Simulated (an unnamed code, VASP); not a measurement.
**Si3W5: VASP beside the unnamed code**

Aim: how closely do two programs agree when they are given the same cell, functional and k mesh? The cell is taken from a series of runs on this material, whose earlier steps may have relaxed, scaled, displaced or heated it; both programs get it as it stands.

Main program and level: unnamed code; plane waves, with VASP 6.6.1 beside it; PBE.

## 1. The structure

Symmetry: I4/mcm, No. 140, tetragonal system. The conventional cell has a = 9.631 Å, b = 9.631 Å, c = 4.941 Å, α = 90.00°, β = 90.00°, γ = 90.00°. Si has 2 Si at 2.47 Å and 8 W at 2.59 Å nearest. Nearest to Si lie 10 W at 2.53 to 2.83 Å. Nearest to W lie 6 Si at 2.53 to 2.83 Å and 1 W at 2.73 Å. W has 2 W at 2.47 Å and 4 Si at 2.60 Å nearest. Farther neighbours are not listed.

Structure file:

```xyz
16
Lattice="-4.8154 4.8154 2.4705 4.8154 -4.8154 2.4705 4.8154 4.8154 -2.4705" Properties=species:S:1:pos:R:3 pbc="T T T"
Si    0.0000    0.0000    1.2352
Si    0.0000    0.0000    3.7057
Si    3.1997    1.6158    2.4705
Si    6.4312    1.6158    0.0000
Si   -1.6158    3.1997    2.4705
Si    1.6158    3.1997    0.0000
W     4.0844    2.6644    0.0000
W     0.7310    2.1511    2.4705
W     4.8154    0.0000    1.2352
W     0.0000    4.8154    1.2352
W     2.1511   -0.7310    2.4705
W     2.6644    5.5465    0.0000
W     4.0844   -2.6644    2.4705
W     2.1511    0.7310    0.0000
W     2.6644    4.0844    2.4705
W     0.7310    7.4798    0.0000
```

## 2. VASP: relaxation of cell and atoms, PBE

The relaxed volume is the usual yardstick between codes: in a stiff, nearly cubic crystal its relative difference is about their pressure difference at one cell divided by the bulk modulus.

Lines of VASP's logs that name or quote its potential files are left out.

Input file INCAR:

```
SYSTEM = Si3W5
PREC = Accurate
ENCUT = 600
EDIFF = 1E-07
NELM = 120
ISMEAR = 0
SIGMA = 0.1
LREAL = .FALSE.
ALGO = Normal
GGA = PE
NBANDS = 58
LASPH = .TRUE.
LORBIT = 11
LWAVE = .FALSE.
LCHARG = .FALSE.
ISIF = 3
IBRION = 2
NSW = 80
EDIFFG = -0.005
GGA_COMPAT = .FALSE.
NELMIN = 4
KPAR = 4
```

Input file POSCAR:

```
Si3W5
1.0
   -4.8154490000      4.8154490000      2.4704540000
    4.8154490000     -4.8154490000      2.4704540000
    4.8154490000      4.8154490000     -2.4704540000
Si W
6 10
Direct
    0.2500000000      0.2500000000      0.0000000000
    0.7500000000      0.7500000000      0.0000000000
    0.6677719980      0.8322280020      0.5000000000
    0.1677719980      0.6677719980      0.8355439960
    0.8322280020      0.3322280020      0.1644560040
    0.3322280020      0.1677719980      0.5000000000
    0.2766503056      0.4240947340      0.7007450396
    0.7233496944      0.5759052660      0.2992549604
    0.2500000000      0.7500000000      0.5000000000
    0.7500000000      0.2500000000      0.5000000000
    0.4240947340      0.7233496944      0.1474444284
    0.5759052660      0.2766503056      0.8525555716
    0.2233496944      0.9240947340      0.1474444284
    0.0759052660      0.2233496944      0.2992549604
    0.9240947340      0.7766503056      0.7007450396
    0.7766503056      0.0759052660      0.8525555716
```

Input file KPOINTS:

```
Automatic mesh
0
Gamma
8 8 8
0 0 0
```

Potentials, in the order of the species: Si and W (PBE family, release 64).

The run is started by

```
mpirun -np 4 vasp_std
```

Numbers of over 12 decimals in the logs are rounded to 6 here.

Output:

```text
[banner, memory and clock lines left out]
running    4 mpi-ranks, on    1 nodes
 distrk:  each k-point on    1 cores,    4 groups
 distr:  one band on    1 cores,    1 groups

 POSCAR found type information on POSCAR SiW
 POSCAR found :  2 types and      16 ions
 LDA part: xc-table for (Slater+PW92), standard interpolation
 POSCAR, INCAR and KPOINTS ok, starting setup
 FFT: planning ... GRIDC
 FFT: planning ... GRID_SOFT
 FFT: planning ... GRID
 WAVECAR not read
 entering main loop
       N       E                     dE             d eps       ncg     rms          rms(c)
DAV:   1     0.335760478563E+03    0.33576E+03   -0.39536E+04  6844   0.146E+03
DAV:   2    -0.126240112768E+03   -0.46200E+03   -0.43418E+03  7654   0.332E+02
DAV:   3    -0.173059036299E+03   -0.46819E+02   -0.44462E+02  9832   0.725E+01
DAV:   4    -0.174900525924E+03   -0.18415E+01   -0.18059E+01  9128   0.148E+01
DAV:   5    -0.174956045763E+03   -0.55520E-01   -0.55218E-01  9528   0.261E+00    0.722E+01
DAV:   6    -0.166848666593E+03    0.81074E+01   -0.23269E+01  9444   0.144E+01    0.323E+01
DAV:   7    -0.165794643024E+03    0.10540E+01   -0.57446E+00 10240   0.889E+00    0.696E+00
DAV:   8    -0.165508525826E+03    0.28612E+00   -0.21272E+00 10330   0.619E+00    0.311E+00
DAV:   9    -0.165440795628E+03    0.67730E-01   -0.29218E-01  9244   0.221E+00    0.841E-01
DAV:  10    -0.165442503952E+03   -0.17083E-02   -0.39221E-02  9596   0.663E-01    0.515E-01
DAV:  11    -0.165441676015E+03    0.82794E-03   -0.56867E-03 10016   0.287E-01    0.262E-01
DAV:  12    -0.165441674822E+03    0.11925E-05   -0.11408E-03  8668   0.133E-01    0.341E-02
DAV:  13    -0.165441657163E+03    0.17659E-04   -0.93589E-05  8744   0.439E-02    0.145E-02
DAV:  14    -0.165441656227E+03    0.93662E-06   -0.13642E-05  8880   0.144E-02    0.586E-03
DAV:  15    -0.165441655266E+03    0.96105E-06   -0.27870E-06  9728   0.613E-03    0.372E-03
DAV:  16    -0.165441654404E+03    0.86182E-06   -0.58076E-07  8024   0.269E-03    0.997E-04
DAV:  17    -0.165441654382E+03    0.22118E-07   -0.56809E-08  5192   0.923E-04
   1 F= -.16544165E+03 E0= -.16542368E+03  d E =-.165442E+03
[... from here on, the cycles between the ionic steps are left out ...]
   2 F= -.16535174E+03 E0= -.16533276E+03  d E =0.899155E-01
   3 F= -.16545945E+03 E0= -.16544120E+03  d E =-.177912E-01
   4 F= -.16546219E+03 E0= -.16544377E+03  d E =-.274409E-02
   5 F= -.16546253E+03 E0= -.16544402E+03  d E =-.307973E-02
   6 F= -.16546284E+03 E0= -.16544430E+03  d E =-.318195E-03
   7 F= -.16546292E+03 E0= -.16544436E+03  d E =-.396250E-03
   8 F= -.16546299E+03 E0= -.16544433E+03  d E =-.717794E-04
   9 F= -.16546300E+03 E0= -.16544436E+03  d E =-.767251E-04
  10 F= -.16546296E+03 E0= -.16544419E+03  d E =0.366080E-04
 trial-energy change:    0.000037  1 .order    0.000028   -0.000101    0.000156
 step:   0.3566(harm=  0.4061)  dis= 0.00035  next Energy=  -165.463015 (dE=-0.170E-04)
 bond charge predicted
       N       E                     dE             d eps       ncg     rms          rms(c)
DAV:   1    -0.165463014756E+03   -0.52973E-04   -0.10496E-02  6846   0.328E-01    0.654E-02
DAV:   2    -0.165463014933E+03   -0.17737E-06   -0.13479E-04  9158   0.399E-02    0.392E-02
DAV:   3    -0.165463015152E+03   -0.21933E-06   -0.25549E-05  9620   0.197E-02    0.850E-03
DAV:   4    -0.165463014485E+03    0.66703E-06   -0.10095E-05  9886   0.138E-02    0.439E-03
DAV:   5    -0.165463014291E+03    0.19468E-06   -0.93689E-07  8798   0.413E-03    0.165E-03
DAV:   6    -0.165463014494E+03   -0.20288E-06   -0.18891E-07  5248   0.149E-03    0.100E-03
DAV:   7    -0.165463014670E+03   -0.17638E-06   -0.42821E-08  4764   0.129E-03    0.126E-03
DAV:   8    -0.165463014673E+03   -0.32114E-08   -0.80520E-09  4532   0.408E-04
  11 F= -.16546301E+03 E0= -.16544433E+03  d E =-.163588E-04
 curvature:  -0.44 expect dE=-0.542E-05 dE for cont linesearch -0.288E-06
 trial: gam=-0.10317 g(F)=  0.246E-06 g(S)=  0.122E-04 ort = 0.118E-04 (trialstep = 0.899E+00)
 search vector abs. value=  0.122E-04
 reached required accuracy - stopping structural energy minimisation
```

Parts of OUTCAR (step 2):

```text
ion  position               nearest neighbor table
   1  0.250  0.250  0.000-   2 2.47   2 2.47   8 2.59  11 2.59  12 2.59  13 2.59  14 2.59  15 2.59
                            16 2.59   7 2.59
   2  0.750  0.750  0.000-   1 2.47   1 2.47   8 2.59  11 2.59  12 2.59  13 2.59  14 2.59  15 2.59
                            16 2.59   7 2.59
   3  0.668  0.832  0.500-   8 2.53  15 2.53  11 2.57  16 2.57  10 2.60   9 2.60   7 2.83  14 2.83
                            14 2.83   7 2.83
   4  0.168  0.668  0.836-  11 2.53  13 2.53   7 2.57  15 2.57  10 2.60   9 2.60  16 2.83  12 2.83
                            16 2.83  12 2.83
   5  0.832  0.332  0.164-  12 2.53  16 2.53  14 2.57   8 2.57  10 2.60   9 2.60  11 2.83  13 2.83
                            11 2.83  13 2.83
   6  0.332  0.168  0.500-   7 2.53  14 2.53  13 2.57  12 2.57  10 2.60   9 2.60  15 2.83   8 2.83
                            15 2.83   8 2.83
   7  0.277  0.424  0.701-   6 2.53   4 2.57   1 2.59   2 2.59  14 2.73   3 2.83   3 2.83  16 2.87
                            16 2.87   9 3.03  10 3.03  15 3.18  15 3.18  12 3.21  11 3.21
   8  0.723  0.576  0.299-   3 2.53   5 2.57   1 2.59   2 2.59  15 2.73   6 2.83   6 2.83  13 2.87
                            13 2.87  10 3.03   9 3.03  14 3.18  14 3.18  11 3.21  12 3.21
   9  0.250  0.750  0.500-  10 2.47  10 2.47   5 2.60   6 2.60   3 2.60   4 2.60  16 3.03  12 3.03
                            13 3.03  11 3.03  15 3.03  14 3.03   8 3.03   7 3.03
  10  0.750  0.250  0.500-   9 2.47   9 2.47   5 2.60   6 2.60   3 2.60   4 2.60  13 3.03  11 3.03
                            16 3.03  12 3.03   8 3.03   7 3.03  15 3.03  14 3.03
  11  0.424  0.723  0.147-   4 2.53   3 2.57   1 2.59   2 2.59  13 2.73   5 2.83   5 2.83  14 2.87
                            14 2.87  10 3.03   9 3.03  16 3.18  16 3.18   7 3.21   8 3.21
  12  0.576  0.277  0.853-   5 2.53   6 2.57   1 2.59   2 2.59  16 2.73   4 2.83   4 2.83  15 2.87
                            15 2.87   9 3.03  10 3.03  13 3.18  13 3.18   8 3.21   7 3.21
  13  0.223  0.924  0.147-   4 2.53   6 2.57   1 2.59   2 2.59  11 2.73   5 2.83   5 2.83   8 2.87
                             8 2.87  10 3.03   9 3.03  12 3.18  12 3.18  15 3.21  14 3.21
  14  0.076  0.223  0.299-   6 2.53   5 2.57   1 2.59   2 2.59   7 2.73   3 2.83   3 2.83  11 2.87
                            11 2.87   9 3.03  10 3.03   8 3.18   8 3.18  13 3.21  16 3.21
  15  0.924  0.777  0.701-   3 2.53   4 2.57   1 2.59   2 2.59   8 2.73   6 2.83   6 2.83  12 2.87
                            12 2.87   9 3.03  10 3.03   7 3.18   7 3.18  13 3.21  16 3.21
  16  0.777  0.076  0.853-   5 2.53   3 2.57   1 2.59   2 2.59  12 2.73   4 2.83   4 2.83   7 2.87
                             7 2.87   9 3.03  10 3.03  11 3.18  11 3.18  15 3.21  14 3.21

  LATTYP: Found a body centered tetragonal cell.
 ALAT       =     9.6308980000
 C/A-ratio  =     0.5130267188

 Subroutine GETGRP returns: Found 16 space group operations
 (whereof  8 operations were pure point group operations)

The static configuration has the point symmetry C_4h.
 The point group associated with its full space group is D_4h.

 Found     59 irreducible k-points:

   k-points           NKPTS =     59   k-points in BZ     NKDIM =     59   number of bands    NBANDS=     58

   dimension x,y,z NGX =    60 NGY =   60 NGZ =   60
   dimension x,y,z NGXF=   120 NGYF=  120 NGZF=  120

   ENCUT  =  600.0 eV  44.10 Ry    6.64 a.u.  14.47 14.47 14.47*2*pi/ulx,y,z

   NELECT =      84.0000    total number of electrons

 k-points in reciprocal lattice and weights: Automatic mesh
   0.00000000  0.00000000  0.00000000       0.002
   0.12500000  0.00000000  0.00000000       0.016
   0.25000000  0.00000000  0.00000000       0.016
   0.37500000  0.00000000 -0.00000000       0.016
   0.50000000  0.00000000  0.00000000       0.008
   0.12500000  0.12500000  0.00000000       0.016
   0.25000000  0.12500000 -0.00000000       0.031
   0.37500000  0.12500000  0.00000000       0.031
   0.50000000  0.12500000  0.00000000       0.031
[...]
-0.37500000 -0.37500000  0.37500000       0.004
   0.50000000  0.50000000  0.50000000       0.002

 average (electrostatic) potential at core
       1 -80.3424       2 -80.3424       3 -80.2371       4 -80.2371       5 -80.2371
       6 -80.2371       7 -36.4759       8 -36.4759       9 -36.3074      10 -36.3074
      11 -36.4759      12 -36.4759      13 -36.4759      14 -36.4759      15 -36.4759
      16 -36.4759

 E-fermi :   9.4432

 k-point     1 :       0.0000    0.0000    0.0000
  band No.  band energies     occupation
    ...
     36       7.9719      2.00000
     37       7.9719      2.00000
     38       8.6893      2.00000
     39       9.0073      2.00000
     40       9.0073      2.00000
     41       9.7858      0.00000
     42       9.7986      0.00000
     43       9.7986      0.00000
     44       9.9895      0.00000
     45      10.3930      0.00000
    ...

 k-point     2 :       0.1250    0.0000    0.0000
  band No.  band energies     occupation
    ...
     36       7.9392      2.00000
     37       8.0028      2.00000
     38       8.6646      2.00000
     39       8.9111      2.00000
     40       8.9310      2.00000
     41       9.5896      0.03837
     42       9.7387      0.00003
     43       9.8532      0.00000
     44      10.0006      0.00000
     45      10.3071      0.00000
    ...

 k-point     3 :       0.2500    0.0000    0.0000
  band No.  band energies     occupation
    ...
     37       8.0427      2.00000
     38       8.3068      2.00000
     39       8.7215      2.00000
     40       8.8359      2.00000
     41       9.2553      1.99213
     42       9.6007      0.02589
     43       9.8651      0.00000
     44      10.0169      0.00000
     45      10.1440      0.00000
     46      10.1648      0.00000
    ...

  Total       -0.0024141     -0.0024141      0.0634026      0.0000000     -0.0000000      0.0000000
  in kB       -0.0167254     -0.0167254      0.4392671      0.0000000     -0.0000000      0.0000000
  external PRESSURE =       0.1352721 kB  Pullay stress =       0.0000000 kB

  energy-cutoff  :      600.00
  volume of cell :      231.25
      direct lattice vectors                 reciprocal lattice vectors
    -4.831268834  4.831268834  2.476890376     0.000000000  0.103492481  0.201866019
     4.831268834 -4.831268834  2.476890376     0.103492481  0.000000000  0.201866019
     4.831268834  4.831268834 -2.476890376     0.103492481  0.103492481  0.000000000

 POSITION                                       TOTAL-FORCE (eV/Angst)
 -----------------------------------------------------------------------------------
      0.00000      0.00000      1.23845        -0.000000     -0.000000     -0.000000
      0.00000      0.00000      3.71534         0.000000      0.000000     -0.000000
      3.20732      1.62395      2.47689        -0.000148      0.000148      0.000000
      6.45522      1.62395      0.00000         0.000148      0.000148     -0.000000
     -1.62395      3.20732      2.47689        -0.000148     -0.000148     -0.000000
      1.62395      3.20732      0.00000         0.000148     -0.000148      0.000000
      4.10272      2.66429     -0.00000        -0.000778     -0.000094      0.000000
      0.72855      2.16698      2.47689         0.000778      0.000094     -0.000000
      4.83127      0.00000      1.23845         0.000000      0.000000     -0.000000
      0.00000      4.83127      1.23845        -0.000000      0.000000     -0.000000
      2.16698     -0.72855      2.47689         0.000094     -0.000778     -0.000000
      2.66429      5.55982     -0.00000        -0.000094      0.000778      0.000000
      4.10272     -2.66429      2.47689        -0.000778      0.000094     -0.000000
      2.16698      0.72855     -0.00000         0.000094      0.000778     -0.000000
      2.66429      4.10272      2.47689        -0.000094     -0.000778      0.000000
      0.72855      7.49556     -0.00000         0.000778     -0.000094      0.000000
 -----------------------------------------------------------------------------------
    total drift:                               -0.000000     -0.000000      0.000000

  FREE ENERGIE OF THE ION-ELECTRON SYSTEM (eV)
  ---------------------------------------------------
  free  energy   TOTEN  =      -165.4630146732 eV

  energy  without entropy=     -165.4256395782  energy(sigma->0) =     -165.44432713

 reached required accuracy - stopping structural energy minimisation

 total charge
# of ion       s       p       d       tot
------------------------------------------
    1        0.717   0.983   0.000   1.700
    2        0.717   0.983   0.000   1.700
    3        0.719   0.940   0.000   1.659
    4        0.719   0.940   0.000   1.659
    5        0.719   0.940   0.000   1.659
    6        0.719   0.940   0.000   1.659
    7        0.577   0.643   4.255   5.475
    8        0.577   0.643   4.255   5.475
    9        0.633   0.730   4.378   5.741
   10        0.633   0.730   4.378   5.741
   11        0.577   0.643   4.255   5.475
   12        0.577   0.643   4.255   5.475
   13        0.577   0.643   4.255   5.475
   14        0.577   0.643   4.255   5.475
   15        0.577   0.643   4.255   5.475
   16        0.577   0.643   4.255   5.475
--------------------------------------------------
tot         10.190  12.328  42.797  65.315

[... 3 further parts left out ...]
```

CONTCAR:

```
Si3W5
   1.00000000000000
    -4.8312688344590136    4.8312688344590136    2.4768903759303060
     4.8312688344590136   -4.8312688344590136    2.4768903759303060
     4.8312688344590136    4.8312688344590136   -2.4768903759303060
  Si              W
     6    10
Direct
     0.2500000000000000    0.2500000000000000    0.0000000000000000
     0.7500000000000000    0.7500000000000000    0.0000000000000000
     0.6680667380525316    0.8319332619474684    0.5000000000000000
     0.1680667380525314    0.6680667380525316    0.8361334761050628
     0.8319332619474684    0.3319332619474686    0.1638665238949371
     0.3319332619474686    0.1680667380525314    0.5000000000000000
     0.2757336219988806    0.4246008018046201    0.7003344238035007
     0.7242663780011193    0.5753991981953797    0.2996655761964992
     0.2500000000000000    0.7500000000000000    0.5000000000000000
     0.7500000000000000    0.2500000000000000    0.5000000000000000
     0.4246008018046201    0.7242663780011193    0.1488671798057394
     0.5753991981953797    0.2757336219988806    0.8511328201942607
     0.2242663780011192    0.9246008018046203    0.1488671798057394
     0.0753991981953799    0.2242663780011192    0.2996655761964992
     0.9246008018046203    0.7757336219988807    0.7003344238035007
     0.7757336219988807    0.0753991981953799    0.8511328201942607
```

The run keeps the 16 symmetry operations of its start, so it cannot find a distortion of lower symmetry.

(Continued in part 2 of 2.)

[Lines on the potential files, build, host, timing and source positions are cut from VASP's logs without a mark.]

[Logs are printed without paths, hosts, clocks, repeated set-up lines and the standing remarks that a program may print on its own settings, such as how far it seeks lower states.]

[Hosts, paths, dates, database ids (printed as entryN), source tags and the programs' standing remarks are cut or masked in the printed files.]

[VASP runs that did not converge can be left out without a line of their own.]
